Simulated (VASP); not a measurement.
# In3B under several levels and settings, part 3 of 4

How do the results for In3B move with the method? The cell is invented: it takes the structure of a Materials Project entry for In3Ga (space group 225 there), with some of its atoms replaced by other elements, volume scaled by an estimate. It may not be a known or stable phase. Left out of this account: 1 further run (self-consistent run: it ended without a result to show).

VASP 6.6.1, plane waves and PAW; the level of theory is named at each step.

So far, pressure (GPa): step 2 (relaxation of the start cell) 0.00602; step 3 (second relaxation) 0.0239; step 4 (reference run) 0.0187; step 5 (self-consistent run (PBE, cell strained, through ASE)) 0.103.

### 6. Full relaxation (PBE + D3 + SOC, through ASE)

This step: PBE with D3, spin-orbit coupling, spin-polarised from a noncollinear start; plane waves and PAW (In_d, B); invented cell (VASP 6.6.1).

The start need not lie at this functional's minimum. ISIF = 3 frees volume, shape and positions, and EDIFFG sets the threshold on forces and stress at which the search stops. A dispersion term adds the long-range attraction that semilocal functionals lack. D3 makes the C6 coefficients depend on coordination; zero damping switches the term off at short range. Spin-orbit coupling needs spinors and the noncollinear program, where each band holds one electron.

File run.py:

```python
import numpy as np
from ase.calculators.vasp import Vasp
from ase.io import read

atoms = read('In3B.cif')

calc = Vasp(
    xc='pbe',
    pp='PBE',
    prec='Accurate',
    encut=420,
    ediff=1e-06,
    nelm=100,
    ismear=0,
    sigma=0.05,
    lreal=False,
    algo='Normal',
    ivdw=11,
    lnoncollinear=True,
    nbands=54,
    gga_compat=False,
    lasph=True,
    lsorbit=True,
    lorbmom=True,
    isym=-1,
    lorbit=11,
    lwave=False,
    lcharg=False,
    kpar=2,
    ibrion=2,
    nsw=60,
    isif=3,
    ediffg=-0.01,
    pp_version='64',
    setups={'In': '_d', 'B': ''},
    kpts=(5, 5, 5),
    gamma=True,
    txt='vasp.out',
    custom={'MAGMOM': '-0.099 -0.213 0.298 0.068 -0.056 -0.018 0.494 -0.042 0.301 0 0 0'},
)
atoms.calc = calc

print("energy (eV):", round(atoms.get_potential_energy(), 6))
print("Fermi level (eV):", round(calc.get_fermi_level(), 4))
print("forces (eV/A):")
print(np.round(atoms.get_forces(), 4))
print("stress (GPa, Voigt, tension positive):", np.round(atoms.get_stress() * 160.21766, 3))
print("cell (A, degrees):", np.round(atoms.cell.cellpar(), 4))
print("volume (A^3):", round(atoms.get_volume(), 4))
print("positions:")
print(np.round(atoms.get_scaled_positions(), 5))
```

File In3B.cif:

```cif
data_In3B
_cell_length_a 5.03029132
_cell_length_b 5.03029132
_cell_length_c 5.03029132
_cell_angle_alpha 60.00000000
_cell_angle_beta 60.00000000
_cell_angle_gamma 60.00000000
_space_group_name_H-M_alt 'P1'
_space_group_name_Hall 'P 1'
_space_group_IT_number 1
loop_
_space_group_symop_operation_xyz
'x,y,z'
loop_
_atom_site_label
_atom_site_type_symbol
_atom_site_symmetry_multiplicity
_atom_site_Wyckoff_symbol
_atom_site_fract_x
_atom_site_fract_y
_atom_site_fract_z
_atom_site_occupancy
In1 In 1 a 0.2500000000 0.2500000000 0.2500000000 1
In2 In 1 a 0.7500000000 0.7500000000 0.7500000000 1
In3 In 1 a 0.5000000000 0.5000000000 0.5000000000 1
B1 B 1 a 0.0000000000 0.0000000000 0.0000000000 1
```

PAW data sets: In_d and B (PBE family, release 64).

Started as:

```bash
> export ASE_VASP_COMMAND="mpirun -np 2 vasp_ncl"
> python run.py
```

What it wrote:

```text
energy (eV): -11.462593
Fermi level (eV): 6.9781
forces (eV/A):
[[-0.  0.  0.]
 [ 0.  0. -0.]
 [ 0. -0. -0.]
 [-0.  0.  0.]]
stress (GPa, Voigt, tension positive): [-0.811 -0.812 -0.812  0.     0.001  0.001]
cell (A, degrees): [ 4.9894  4.9894  4.9894 60.     60.     60.    ]
volume (A^3): 87.8262
positions:
[[0.25 0.25 0.25]
 [0.75 0.75 0.75]
 [0.5  0.5  0.5 ]
 [0.   0.   0.  ]]
```

It took 11 min on 2 MPI ranks of Intel Xeon Platinum 8259CL at 2.50GHz (Skylake/Cascade Lake), shared host; peak memory 1.6 GiB.

ASE turned this into the INCAR:

```
ENCUT = 420.000000
SIGMA = 0.050000
EDIFF = 1.00e-06
EDIFFG = -1.00e-02
ALGO = Normal
GGA = PE
PREC = Accurate
IBRION = 2
ISIF = 3
ISMEAR = 0
ISYM = -1
KPAR = 2
LORBIT = 11
NBANDS = 54
NELM = 100
NSW = 60
IVDW = 11
LASPH = .TRUE.
LCHARG = .FALSE.
LWAVE = .FALSE.
LSORBIT = .TRUE.
LNONCOLLINEAR = .TRUE.
GGA_COMPAT = .FALSE.
LORBMOM = .TRUE.
LREAL = .FALSE.
MAGMOM = -0.099 -0.213 0.298 0.068 -0.056 -0.018 0.494 -0.042 0.301 0 0 0  # <Custom ASE key>
```

ASE turned this into the KPOINTS:

```
KPOINTS created by Atomic Simulation Environment
0
Gamma
5 5 5
0 0 0
```

vasp.out:

```text
[... set-up lines as in an earlier step ...]
 entering main loop
       N       E                     dE             d eps       ncg     rms          rms(c)
DAV:   1     0.415437198765E+03    0.41544E+03   -0.17362E+04 13512   0.184E+03
DAV:   2     0.422722119792E+02   -0.37316E+03   -0.36516E+03 13508   0.485E+02
DAV:   3    -0.791311940646E+01   -0.50185E+02   -0.49027E+02 14934   0.199E+02
DAV:   4    -0.107890601658E+02   -0.28759E+01   -0.28171E+01 16404   0.510E+01
[...]
DAV:  12    -0.107200729235E+02    0.43713E-05   -0.69484E-05 17644   0.115E-01    0.254E-02
DAV:  13    -0.107200749280E+02   -0.20045E-05   -0.17641E-05 16468   0.326E-02    0.993E-03
DAV:  14    -0.107200745737E+02    0.35432E-06   -0.44391E-06 17492   0.273E-02
   1 F= -.11458749E+02 E0= -.11455670E+02  d E =-.114587E+02  mag=     0.0168    -0.0130     0.0245
[...]
N       E                     dE             d eps       ncg     rms          rms(c)
DAV:   1    -0.109914721040E+02   -0.27140E+00   -0.71805E+00 16972   0.400E+01    0.327E+00
DAV:   2    -0.107468848065E+02    0.24459E+00   -0.57691E-01 17596   0.130E+01    0.113E+00
DAV:   3    -0.107139410370E+02    0.32944E-01   -0.11698E-01 18984   0.523E+00    0.459E-01
DAV:   4    -0.107130994654E+02    0.84157E-03   -0.32583E-03 14858   0.621E-01    0.347E-01
 hard stop encountered!  aborting job ...
 -----------------------------------------------------------------------------
|                                                                             |
|           W    W    AA    RRRRR   N    N  II  N    N   GGGG   !!!           |
|           W    W   A  A   R    R  NN   N  II  NN   N  G    G  !!!           |
|           W    W  A    A  R    R  N N  N  II  N N  N  G       !!!           |
|           W WW W  AAAAAA  RRRRR   N  N N  II  N  N N  G  GGG   !            |
|           WW  WW  A    A  R   R   N   NN  II  N   NN  G    G                |
|           W    W  A    A  R    R  N    N  II  N    N   GGGG   !!!           |
|                                                                             |
|     The electronic self-consistency was not achieved in the given           |
|     number of steps (NELM). The forces and other quantities evaluated       |
|     might not be reliable so examine the results carefully. If you find     |
|     spurious results, we suggest increasing NELM, if you were close to      |
|     convergence or switching to a different ALGO or adjusting the           |
|     density mixing parameters otherwise.                                    |
|                                                                             |
 -----------------------------------------------------------------------------

 soft stop encountered!  aborting job ...
   2 F= -.11465797E+02 E0= -.11462593E+02  d E =-.640894E-02  mag=     0.0163    -0.0126     0.0237
 deleting file STOPCAR
```

The run was stopped at its time limit, by a STOPCAR file.

By then 1 ionic step had been finished.

More ranks or a longer limit would be the way on, or going on from the last geometry.

### 7. A single point (PBE + rVV10), changed input

This step: PBE with rVV10, spin-polarised from a ferromagnetic start; plane waves and PAW (In_d, B); invented cell (VASP 6.6.1).

A single point gives energy, forces and stress at these settings. LUSE_VDW switches on a nonlocal correlation term for dispersion. Some settings are moved from the usual, to see what they do.

File INCAR:

```
SYSTEM = In3B
PREC = Accurate
ENCUT = 420
EDIFF = 1E-06
NELM = 100
ISMEAR = 0
SIGMA = 0.01
LREAL = .FALSE.
ALGO = Normal
GGA = PE
LUSE_VDW = .TRUE.
IVDW_NL = 2
BPARAM = 10
CPARAM = 0.0093
ISPIN = 2
MAGMOM = 0.5 0.5 0.5 0
LORBIT = 11
LWAVE = .FALSE.
LCHARG = .FALSE.
KPAR = 2
ISIF = 2
NELECT = 41.9
KSPACING = 0.25
```

File POSCAR:

```
In3B
1.0
    0.0000000000      3.5569531003      3.5569531003
    3.5569531003      0.0000000000      3.5569531003
    3.5569531003      3.5569531003      0.0000000000
In B
3 1
Direct
    0.2500000000      0.2500000000      0.2500000000
    0.7500000000      0.7500000000      0.7500000000
    0.5000000000      0.5000000000      0.5000000000
    0.0000000000      0.0000000000      0.0000000000
```

Started as:

```bash
> mpirun -np 2 vasp_std
```

What it wrote:

```text
[banner, memory and clock lines left out]
running    2 mpi-ranks, on    1 nodes
 distrk:  each k-point on    1 cores,    2 groups
 distr:  one band on    1 cores,    1 groups

 POSCAR found type information on POSCAR InB
 POSCAR found :  2 types and       4 ions
|                                                                             |
|               ----> ADVICE to this user running VASP <----                  |
|                                                                             |
|     You have switched on vdW-DFT.                                           |
|     This routine was written and supplied by Jiri Klimes. We recommend      |
|     that you carefully read and cite the following publications:            |
|       J. Klimes, D.R. Bowler, A. Michelides                                 |
|          J. Phys.: Cond Matt. 22 022201 (2010)                              |
|       J. Klimes, D.R. Bowler, A. Michelides                                 |
|          Phys. Rev. B. 83, 195131 (2011)                                    |
|     and references therein.                                                 |
|                                                                             |

 LDA part: xc-table for (Slater+PW92), standard interpolation
 INCAR ok, starting setup
 POSCAR ok, starting setup
 FFT: planning ... GRIDC
 FFT: planning ... GRID_SOFT
 FFT: planning ... GRID
 WAVECAR not read
 entering main loop
       N       E                     dE             d eps       ncg     rms          rms(c)
Total rVV10 correction in eV:      1.4109857    45.7689016
Total rVV10 correction in eV:      1.4109857    45.7689016
DAV:   1     0.341631961402E+03    0.34163E+03   -0.18564E+04  2080   0.190E+03
DAV:   2     0.185854259921E+02   -0.32305E+03   -0.31989E+03  2084   0.423E+02
DAV:   3    -0.939132353277E+01   -0.27977E+02   -0.27589E+02  2598   0.155E+02
DAV:   4    -0.103184065581E+02   -0.92708E+00   -0.92340E+00  2518   0.308E+01
DAV:   5    -0.103490746107E+02   -0.30668E-01   -0.30664E-01  3096   0.464E+00BRMIX: very serious problems
 the old and the new charge density differ
 old charge density:    42.00000 new   41.90000
BRMIX: very serious problems
 the old and the new charge density differ
 old charge density:    42.00000 new   41.90000
    0.649E+00
Total rVV10 correction in eV:      1.4020880    45.6688987
Total rVV10 correction in eV:      1.4020880    45.6688987
DAV:   6    -0.101723061226E+02    0.17677E+00   -0.15588E+00  2874   0.952E+00    0.305E+00
Total rVV10 correction in eV:      1.3937265    45.6688987
Total rVV10 correction in eV:      1.3937265    45.6688987
DAV:   7    -0.101701829624E+02    0.21232E-02   -0.11483E-01  2462   0.357E+00    0.131E+00
Total rVV10 correction in eV:      1.3864266    45.6688987
Total rVV10 correction in eV:      1.3864266    45.6688987
DAV:   8    -0.101649656874E+02    0.52173E-02   -0.23275E-02  2514   0.113E+00    0.508E-01
Total rVV10 correction in eV:      1.3840259    45.6688987
Total rVV10 correction in eV:      1.3840259    45.6688987
DAV:   9    -0.101627461584E+02    0.22195E-02   -0.23514E-03  2716   0.335E-01    0.181E-01
Total rVV10 correction in eV:      1.3827773    45.6688987
Total rVV10 correction in eV:      1.3827773    45.6688987
DAV:  10    -0.101625299036E+02    0.21625E-03   -0.77637E-04  2868   0.201E-01    0.880E-02
Total rVV10 correction in eV:      1.3823932    45.6688987
Total rVV10 correction in eV:      1.3823932    45.6688987
DAV:  11    -0.101624688199E+02    0.61084E-04   -0.10192E-04  2308   0.108E-01    0.380E-02
Total rVV10 correction in eV:      1.3823432    45.6688987
Total rVV10 correction in eV:      1.3823432    45.6688987
DAV:  12    -0.101624696835E+02   -0.86357E-06   -0.19772E-05  2592   0.336E-02    0.187E-02
Total rVV10 correction in eV:      1.3822993    45.6688987
Total rVV10 correction in eV:      1.3822993    45.6688987
DAV:  13    -0.101624708453E+02   -0.11618E-05   -0.45819E-06  1920   0.174E-02    0.587E-03
Total rVV10 correction in eV:      1.3822866    45.6688987
Total rVV10 correction in eV:      1.3822866    45.6688987
DAV:  14    -0.101624707095E+02    0.13579E-06   -0.53670E-07  1176   0.847E-03
Total rVV10 correction in eV:      1.3822857    45.6688987
Total rVV10 correction in eV:      1.3822857    45.6688987
Total rVV10 correction in eV:      1.3822853    45.6688987
Total rVV10 correction in eV:      1.3822853    45.6688987
   1 F= -.10162471E+02 E0= -.10162358E+02  d E =-.225934E-03  mag=    -0.0364
```

Run time: 1.8 min. Hardware: 2 MPI ranks; peak memory 0.86 GiB; 3.6 min of CPU time.

OUTCAR, selected parts (step 7):

```text
NELECT = 41.9

 ion  position               nearest neighbor table
   1  0.250  0.250  0.250-   3 3.08   4 3.08   4 3.08   4 3.08   4 3.08   3 3.08   3 3.08   3 3.08
                             2 3.56   2 3.56   2 3.56   2 3.56   2 3.56   2 3.56
   2  0.750  0.750  0.750-   3 3.08   4 3.08   3 3.08   3 3.08   3 3.08   4 3.08   4 3.08   4 3.08
                             1 3.56   1 3.56   1 3.56   1 3.56   1 3.56   1 3.56
   3  0.500  0.500  0.500-   1 3.08   2 3.08   1 3.08   1 3.08   1 3.08   2 3.08   2 3.08   2 3.08

   k-points           NKPTS =     20   k-points in BZ     NKDIM =     20   number of bands    NBANDS=     26

 E-fermi :   6.8674

 spin component 1
 k-point     1 :       0.0000    0.0000    0.0000
  band No.  band energies     occupation
    ...
     17       3.5864      1.00000
     18       5.5342      1.00000
     19       6.6327      1.00000
     20       6.6327      1.00000
     21       6.6327      1.00000
     22       7.3558      0.00000
     23       7.3558      0.00000
     24       7.3558      0.00000
     25       8.2866      0.00000
     26       8.2870      0.00000

 k-point     2 :       0.1429    0.0000    0.0000
  band No.  band energies     occupation
    ...
     18       4.5805      1.00000
     19       6.2289      1.00000
     20       6.2289      1.00000
     21       6.4867      1.00000
     22       6.8439      0.99955
     23       7.5818      0.00000
     24       7.5818      0.00000
     25       8.4247      0.00000
     26       8.4247      0.00000

  Total       -1.7718097     -1.7718097     -1.7718097     -0.0000000     -0.0000000      0.0000000
  in kB      -31.5401135    -31.5401135    -31.5401135     -0.0000000     -0.0000000      0.0000000
  external PRESSURE =     -31.5401135 kB  Pullay stress =       0.0000000 kB

  FREE ENERGIE OF THE ION-ELECTRON SYSTEM (eV)
  ---------------------------------------------------
  free  energy   TOTEN  =       -10.1624707095 eV

  energy  without entropy=      -10.1622447755  energy(sigma->0) =      -10.16235774

 magnetization (x)
# of ion       s       p       d       tot
------------------------------------------
    1       -0.001  -0.002  -0.000  -0.002
    2       -0.001  -0.002  -0.000  -0.002
    3       -0.001  -0.001  -0.000  -0.002
    4       -0.002  -0.008   0.000  -0.010
--------------------------------------------------
tot         -0.004  -0.012  -0.001  -0.017

[... 6 parts as in an earlier step ...]

[... 15 further parts left out ...]
```

The run converged; its settings lie outside those of the reference runs, so its numbers are set aside.

Settings moved from the usual: KSPACING = 0.25 and NELECT = 41.9.

NELECT differs from the neutral count, so the cell is charged against a uniform background: another system, not a numerical setting.

(Continued in part 4 of 4.)

[Lines on the potential files, build, host, timing and source positions are cut from VASP's logs without a mark.]

[Logs are printed without paths, hosts, clocks, repeated set-up lines and the standing remarks that a program may print on its own settings, such as how far it seeks lower states.]

[Hosts, paths, dates, database ids (printed as entryN), source tags and the programs' standing remarks are cut or masked in the printed files.]

[A measured line is paired with the nearest computed mode of its activity, which favours agreement.]

[In band tables of VASP the shares of atoms and orbitals are scaled to a sum of 1 inside the atoms' spheres.]
